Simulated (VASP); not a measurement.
# MnRh (Pm-3m) in VASP: further runs

Runs on MnRh. Level: PBEsol. Tasks: single point.

Everything below comes from runs of VASP 6.6.1. Logs are shortened: lines on timing, memory, paths and dates and some standing lists are left out, and cuts for length are marked.

### 1 The cell of the first run

It takes space group Pm-3m (No. 221, cubic). Conventional cell: a = 2.924 Å, b = 2.924 Å, c = 2.924 Å, α = 90.00°, β = 90.00°, γ = 90.00°. Mn (site symmetry m-3m) has 8 Rh at 2.53 Å and 6 Mn at 2.92 Å within 3.3 Å. Rh (site symmetry m-3m) has 8 Mn at 2.53 Å and 6 Rh at 2.92 Å within 3.3 Å.

### 2 Single point, PBEsol, collinear spin, ferromagnetic start (12.50 Å³/atom)

File INCAR:

```
PREC = Accurate
ENCUT = 520
EDIFF = 1E-7
ISMEAR = 0
SIGMA = 0.15
LREAL = False
LASPH = True
NELM = 150
ALGO = Normal
ISIF = 2
LWAVE = False
LCHARG = False
ISPIN = 2
MAGMOM = 2.1 0.6
LORBIT = 11
NUPDOWN = 2.7
LMAXMIX = 4
GGA = PS
NBANDS = 25
```

File KPOINTS:

```
Automatic mesh
0
Gamma
  16 16 16
```

File POSCAR:

```
MnRh
1.0
    2.9239397623      0.0000000000      0.0000000000
    0.0000000000      2.9239397623      0.0000000000
    0.0000000000      0.0000000000      2.9239397623
Mn Rh
1 1
Direct
    0.0000000000      0.0000000000      0.0000000000
    0.5000000000      0.5000000000      0.5000000000
```

Potentials or basis: VASP PAW PBE potentials, release 64 (Mn_pv, Rh_pv).

Started as:

```console
$ cat potpaw_PBE.64/Mn_pv/POTCAR potpaw_PBE.64/Rh_pv/POTCAR > POTCAR
$ mpirun -np 1 vasp_std > vasp.out
```

OUTCAR:

```text
PREC = Accurate
   ENCUT = 520
   EDIFF = 1E-7
   ISMEAR = 0
   LREAL = False
   LASPH = True
   NELM = 150
   ISIF = 2
   ISPIN = 2
   LORBIT = 11
   NUPDOWN = 2.7
   GGA = PS

 ion  position               nearest neighbor table
   1  0.000  0.000  0.000-   2 2.53   2 2.53   2 2.53   2 2.53   2 2.53   2 2.53   2 2.53   2 2.53

   2  0.500  0.500  0.500-   1 2.53   1 2.53   1 2.53   1 2.53   1 2.53   1 2.53   1 2.53   1 2.53

  LATTYP: Found a simple cubic cell.
 ALAT       =     2.9239397623

  Lattice vectors:

 A1 = (   2.9239397623,   0.0000000000,   0.0000000000)
 A2 = (   0.0000000000,   2.9239397623,   0.0000000000)
 A3 = (   0.0000000000,   0.0000000000,   2.9239397623)

Analysis of symmetry for initial positions (statically):
=====================================================================
 Subroutine PRICEL returns:
 Original cell was already a primitive cell.

 Routine SETGRP: Setting up the symmetry group for a
 simple cubic supercell.

 Subroutine GETGRP returns: Found 48 space group operations
 (whereof 48 operations were pure point group operations)
 out of a pool of 48 trial point group operations.

The static configuration has the point symmetry O_h .

Analysis of symmetry for dynamics (positions and initial velocities):
=====================================================================
 Subroutine PRICEL returns:
 Original cell was already a primitive cell.

 Routine SETGRP: Setting up the symmetry group for a
 simple cubic supercell.

 Subroutine GETGRP returns: Found 48 space group operations
 (whereof 48 operations were pure point group operations)
 out of a pool of 48 trial point group operations.

The dynamic configuration has the point symmetry O_h .

Analysis of structural, dynamic, and magnetic symmetry:
=====================================================================
 Subroutine PRICEL returns:
 Original cell was already a primitive cell.

 Routine SETGRP: Setting up the symmetry group for a
 simple cubic supercell.

 Subroutine GETGRP returns: Found 48 space group operations
 (whereof 48 operations were pure point group operations)
 out of a pool of 48 trial point group operations.

The overall configuration has the point symmetry O_h .

 Subroutine INISYM returns: Found 48 space group operations
 (whereof 48 operations are pure point group operations),
 and found     1 'primitive' translations

----------------------------------------------------------------------------------------

                                     Primitive cell

  volume of cell :      24.9980

  direct lattice vectors                    reciprocal lattice vectors
     2.923939762  0.000000000  0.000000000     0.342004310  0.000000000  0.000000000
     0.000000000  2.923939762  0.000000000     0.000000000  0.342004310  0.000000000
     0.000000000  0.000000000  2.923939762     0.000000000  0.000000000  0.342004310

  length of vectors
     2.923939762  2.923939762  2.923939762     0.342004310  0.342004310  0.342004310

  position of ions in fractional coordinates (direct lattice)
     0.000000000  0.000000000  0.000000000
     0.500000000  0.500000000  0.500000000

  ion indices of the primitive-cell ions
   primitive index   ion index
                 1           1
                 2           2

----------------------------------------------------------------------------------------

 KPOINTS: Automatic mesh

Automatic generation of k-mesh.
 Grid dimensions read from file:
 generate k-points for:   16   16   16

 Generating k-lattice:

  Cartesian coordinates                     Fractional coordinates (reciprocal lattice)
     0.021375269  0.000000000  0.000000000     0.062500000  0.000000000  0.000000000
     0.000000000  0.021375269  0.000000000     0.000000000  0.062500000  0.000000000
     0.000000000  0.000000000  0.021375269     0.000000000  0.000000000  0.062500000

  Length of vectors
     0.021375269  0.021375269  0.021375269

  Shift w.r.t. Gamma in fractional coordinates (k-lattice)
     0.000000000  0.000000000  0.000000000

 Subroutine IBZKPT returns following result:
 ===========================================

 Found    165 irreducible k-points:

 Following reciprocal coordinates:
            Coordinates               Weight
  0.000000  0.000000  0.000000      1.000000
  0.062500  0.000000  0.000000      6.000000
  0.125000  0.000000  0.000000      6.000000
  0.187500  0.000000  0.000000      6.000000
  0.250000  0.000000  0.000000      6.000000
  0.312500  0.000000  0.000000      6.000000
[... 16 lines left out ...]
  0.437500  0.125000  0.000000     24.000000
  0.500000  0.125000  0.000000     12.000000
 [... further k-points ...]
   k-points           NKPTS =    165   k-points in BZ     NKDIM =    165   number of bands    NBANDS=     25
   number of dos      NEDOS =    301   number of ions     NIONS =      2
   total plane-waves  NPLWV =  13824
   dimension x,y,z NGX =    24 NGY =   24 NGZ =   24
   dimension x,y,z NGXF=    48 NGYF=   48 NGZF=   48
   ions per type =               1   1
   NGX,Y,Z   is equivalent  to a cutoff of  13.65, 13.65, 13.65 a.u.
   NGXF,Y,Z  is equivalent  to a cutoff of  27.29, 27.29, 27.29 a.u.
 SYSTEM =  unknown system
   PREC   = accura    normal or accurate (medium, high low for compatibility)
   ISTART =      0    job   : 0-new  1-cont  2-samecut
   ICHARG =      2    charge: 1-file 2-atom 10-const
   ISPIN  =      2    spin polarized calculation?
   LNONCOLLINEAR =      F non collinear calculations
   LSORBIT =      F    spin-orbit coupling
   LASPH  =      T    aspherical Exc in radial PAW
   ENCUT  =  520.0 eV  38.22 Ry    6.18 a.u.   5.44  5.44  5.44*2*pi/ulx,y,z
   NELM   =    150;   NELMIN=  2; NELMDL= -5     # of ELM steps
   EDIFF  = 0.1E-06   stopping-criterion for ELM
   LREAL  =      F    real-space projection
   EDIFFG = 0.1E-05   stopping-criterion for IOM
   NSW    =      0    number of steps for IOM
   IBRION =     -1    ionic relax: 0-MD 1-quasi-New 2-CG
   NFREE  =      0    steps in history (QN), initial steepest desc. (CG)
   ISIF   =      2    stress and relaxation
   ISYM   =      2    0-nonsym 1-usesym 2-fastsym
   POTIM  = 0.5000    time-step for ionic-motion
   TEBEG  =    0.0;   TEEND  =   0.0 temperature during run
   PSTRESS=    0.0 pullay stress
   NELECT =      28.0000    total number of electrons
   NUPDOWN=       2.7000    fix difference up-down
   EMIN   =  10.00;   EMAX   =-10.00  energy-range for DOS
   EFERMI =   0.00;   METHOD = LEGACY
   ISMEAR =     0;   SIGMA  =   0.15  broadening in eV -4-tet -1-fermi 0-gaus
   EFERMI_NEDOS =   21; number of points for ismear=-14 and -15
   IALGO  =     38    algorithm
   IMIX   =      4    mixing-type and parameters
     AMIX     =   0.40;   BMIX     =  1.00
     AMIX_MAG =   1.60;   BMIX_MAG =  1.00
  volume/ion in A,a.u.               =      12.50        84.35
  Fermi-wavevector in a.u.,A,eV,Ry     =   1.700170  3.212856 39.328715  2.890579
  Thomas-Fermi vector in A             =   2.780354
   LORBIT       =     11    0 simple, 1 ext, 2 COOP (PROOUT), +10 PAW based schemes
   GGA     = PS    functional components
   LHFCALC =     F    Hartree Fock is set to
   AEXX    =    0.0000 exact exchange contribution
   IVDW    =     0    specifies the selected vdW correction
   LEPSILON=     F    determine dielectric tensor
   LRPA    =     F    only Hartree local field effects (RPA)
 spin polarized calculation
 Gauss-broadening in eV      SIGMA  =   0.15
  energy-cutoff  :      520.00
  volume of cell :       25.00
 maximum number of plane-waves:       695
 NGX is ok and might be reduce to    24
   NGX = 11   NGY = 11   NGZ = 11

 number of electron      27.9999995 magnetization       2.6999995

 Free energy of the ion-electron system (eV)
  ---------------------------------------------------
  ext. energy  EPLUGINS =         0.00000000
  ---------------------------------------------------
  free energy    TOTEN  =       -17.61637910 eV

  energy without entropy =      -17.56735354  energy(sigma->0) =      -17.59186632

 E-fermi :  11.6014     XC(G=0): -14.0367

 val. band max:       11.5978168268   @ k =   0.4375   0.3125   0.1250
 cond. band min:      10.9996872657   @ k =   0.3750   0.1250   0.1250
 fundamental gap:     -0.5981295612
 Fermi energy:        10.9995204483

 spin component 1

 k-point     1 :       0.0000    0.0000    0.0000
  band No.  band energies     occupation
      1     -37.9163      1.00000
      2     -37.9163      1.00000
      3     -37.9163      1.00000
      4     -35.4649      1.00000
      5     -35.4649      1.00000
      6     -35.4649      1.00000
[... 17 lines left out ...]
     24      31.3437      0.00000
     25      31.3437      0.00000
[... 621 lines left out ...]
      3     -37.8871      1.00000
      4     -35.6534      1.00000
      5     -35.4953      1.00000
      6     -35.4760      1.00000
[... 17 lines left out ...]
     24      30.3855      0.00000
     25      31.6456      0.00000

 [... further k-points ...]

 spin component 2

 k-point     1 :       0.0000    0.0000    0.0000
  band No.  band energies     occupation
      1     -35.5430      1.00000
      2     -35.5430      1.00000
      3     -35.5430      1.00000
      4     -35.0070      1.00000
      5     -35.0070      1.00000
      6     -35.0070      1.00000
[... 17 lines left out ...]
     24      31.4271      0.00000
     25      31.4274      0.00000
[... 621 lines left out ...]
      3     -35.3368      1.00000
      4     -35.1943      1.00000
      5     -35.1799      1.00000
      6     -35.1547      1.00000
[... 17 lines left out ...]
     24      30.6325      0.00000
     25      32.1708      0.00000

 [... further k-points ...]

------------------------ aborting loop because EDIFF is reached ----------------------------------------

  FORCE on cell =-STRESS in cart. coord.  units (eV):
  Direction    XX          YY          ZZ          XY          YZ          ZX
  --------------------------------------------------------------------------------------
  -------------------------------------------------------------------------------------
  Total        1.1116143      1.1116143      1.1116143      0.0000000      0.0000000      0.0000000
  in kB       71.2458263     71.2458263     71.2458263      0.0000000      0.0000000      0.0000000
  external PRESSURE =      71.2458263 kB  Pullay stress =       0.0000000 kB

 VOLUME and BASIS-vectors are now :
 -----------------------------------------------------------------------------
  energy-cutoff  :      520.00
  volume of cell :       25.00
      direct lattice vectors                 reciprocal lattice vectors
     2.923939762  0.000000000  0.000000000     0.342004310  0.000000000  0.000000000
     0.000000000  2.923939762  0.000000000     0.000000000  0.342004310  0.000000000
     0.000000000  0.000000000  2.923939762     0.000000000  0.000000000  0.342004310

 POSITION                                       TOTAL-FORCE (eV/Angst)
 -----------------------------------------------------------------------------------
      0.00000      0.00000      0.00000         0.000000      0.000000      0.000000
      1.46197      1.46197      1.46197         0.000000      0.000000      0.000000
 -----------------------------------------------------------------------------------
    total drift:                                0.000000      0.000000     -0.000000

  FREE ENERGIE OF THE ION-ELECTRON SYSTEM (eV)
  ---------------------------------------------------
  free  energy   TOTEN  =       -17.6163790972 eV

  energy  without entropy=      -17.5673535352  energy(sigma->0) =      -17.59186632

 total charge

# of ion       s       p       d       tot
------------------------------------------
    1        0.378   6.336   5.067  11.782
    2        0.437   6.334   7.161  13.932
--------------------------------------------------
tot          0.815  12.670  12.228  25.714

 magnetization (x)

# of ion       s       p       d       tot
------------------------------------------
    1        0.007   0.006   2.517   2.530
    2       -0.019  -0.019   0.159   0.121
--------------------------------------------------
tot         -0.011  -0.013   2.676   2.651
```

Run time: 61 s. Hardware: 1 thread of Intel Xeon 6975P-C (Granite Rapids), shared host; peak memory 0.27 GiB.

Results:

* Free energy: -17.6164 eV
* Pressure: 7.1 GPa
* Net moment: 2.70 μB per cell
* Site moments: Mn +2.53; Rh +0.12 μB
* Valence electrons inside the program's atomic spheres: Mn 11.78; Rh 13.93

Caveat: the cell stands under pressure; the PAW data sets were made with another functional, which shifts forces and pressure a little; the total moment is fixed, so each spin has its own Fermi level and the state may be an excited one.

(Part 1 of 3 ends here.)
